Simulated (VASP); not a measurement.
## Mn3AlN: equation of state with PBE

Mn3AlN:

```
CELL_PARAMETERS angstrom
3.76964 0.00000 0.00000
0.00000 3.76964 0.00000
0.00000 0.00000 3.76964
ATOMIC_POSITIONS crystal
Mn 0.00000 0.00000 0.50000
Mn 0.00000 0.50000 0.00000
Mn 0.50000 0.00000 0.00000
Al 0.50000 0.50000 0.50000
N 0.00000 0.00000 0.00000
```

The cell comes from a database or a generator and needn't be the stable form of this composition.

```
Program                : VASP 6.6.1
Task                   : equation of state
Functional             : PBE
Potentials or basis    : VASP PAW PBE potentials, release 64 (Mn_pv, Al, N)
Cutoff                 : 520 eV
k mesh                 : 7 × 7 × 7
Occupations            : fermi-dirac, width 0.05 eV
Spin                   : collinear spin, ferromagnetic start
Starting moments       : [4.0, 4.0, 4.0, 0.0, 0.0] μB
Further INCAR settings : ALGO = Normal; EDIFF = 1e-07; NBANDS = 36
```

The equilibrium volume is 10.68 Å³/atom. The bulk modulus is 233 GPa and the pressure derivative of the bulk modulus is 4.6.

Energy against volume, from the lowest point:
| volume (Å³/atom) | energy (meV/atom) |
| --- | --- |
| 10.071 | 28.63 |
| 10.285 | 11.66 |
| 10.499 | 2.38 |
| 10.713 | 0.00 |
| 10.928 | 3.82 |
| 11.142 | 13.17 |
| 11.356 | 27.40 |

All runs of the series together: 5 min on 1 thread of AMD EPYC 9R45 96-Core Processor (Zen 5), on a shared host.
